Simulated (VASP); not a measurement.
A run of VASP 6.6.1:

The input INCAR:

```
SYSTEM = Ta3Sn5O14
PREC     = Accurate       ! precision mode
ENCUT    = 520            ! plane-wave cutoff, eV
EDIFF    = 1E-8           ! SCF threshold, eV
ISMEAR   = -1             ! smearing method
SIGMA    = 0.01           ! smearing width, eV
LREAL    = Auto         
LASPH    = .True.         ! aspherical terms in the spheres
NELM     = 100            ! most SCF steps
ALGO     = Fast           ! electronic algorithm
ISIF     = 2              ! what is computed and relaxed
LWAVE    = .False.        ! write WAVECAR
LCHARG   = .False.        ! write CHGCAR
GGA      = PE             ! functional
LEFG     = .True.       
NELECT   = 188.0        
NBANDS   = 110            ! bands
```

Contents of KPOINTS:

```
regular mesh
0
Gamma
  3 3 3
  0 0 0
```

The input POSCAR:

```
Ta3Sn5O14
1.0
    0.0000000000      5.2350000000      5.2350000000
    5.2350000000      0.0000000000      5.2350000000
    5.2350000000      5.2350000000      0.0000000000
Sn Ta O
5 3 14
Direct
    0.1250000000      0.1250000000      0.1250000000
    0.6250000000      0.6250000000      0.6250000000
    0.1250000000      0.6250000000      0.6250000000
    0.6250000000      0.6250000000      0.1250000000
    0.6250000000      0.1250000000      0.6250000000
    0.6250000000      0.1250000000      0.1250000000
    0.1250000000      0.1250000000      0.6250000000
    0.1250000000      0.6250000000      0.1250000000
    0.5000000000      0.5000000000      0.5000000000
    0.7500000000      0.7500000000      0.7500000000
    0.8000000000      0.2000000000      0.2000000000
    0.4500000000      0.0500000000      0.4500000000
    0.2000000000      0.8000000000      0.8000000000
    0.0500000000      0.4500000000      0.0500000000
    0.2000000000      0.8000000000      0.2000000000
    0.4500000000      0.4500000000      0.0500000000
    0.8000000000      0.2000000000      0.8000000000
    0.0500000000      0.0500000000      0.4500000000
    0.4500000000      0.0500000000      0.0500000000
    0.2000000000      0.2000000000      0.8000000000
    0.0500000000      0.4500000000      0.4500000000
    0.8000000000      0.8000000000      0.2000000000
```

Potentials or basis: VASP PAW PBE potentials, release 64 (Sn_d, Ta_pv, O).

Command:

```console
$ cat potpaw_PBE.64/Sn_d/POTCAR potpaw_PBE.64/Ta_pv/POTCAR potpaw_PBE.64/O/POTCAR > POTCAR
$ mpirun -np 1 vasp_std > vasp.out
```

Hardware: 1 thread of Intel(R) Xeon(R) 6975P-C (Granite Rapids), on a shared host.

Question: How long does it take, and how much memory?

Answer: Run time: 6.7 min on 1 thread of Intel(R) Xeon(R) 6975P-C (Granite Rapids), with other jobs on the host, peak memory 0.48 GiB. Counts: scf iterations 23, k points 6.
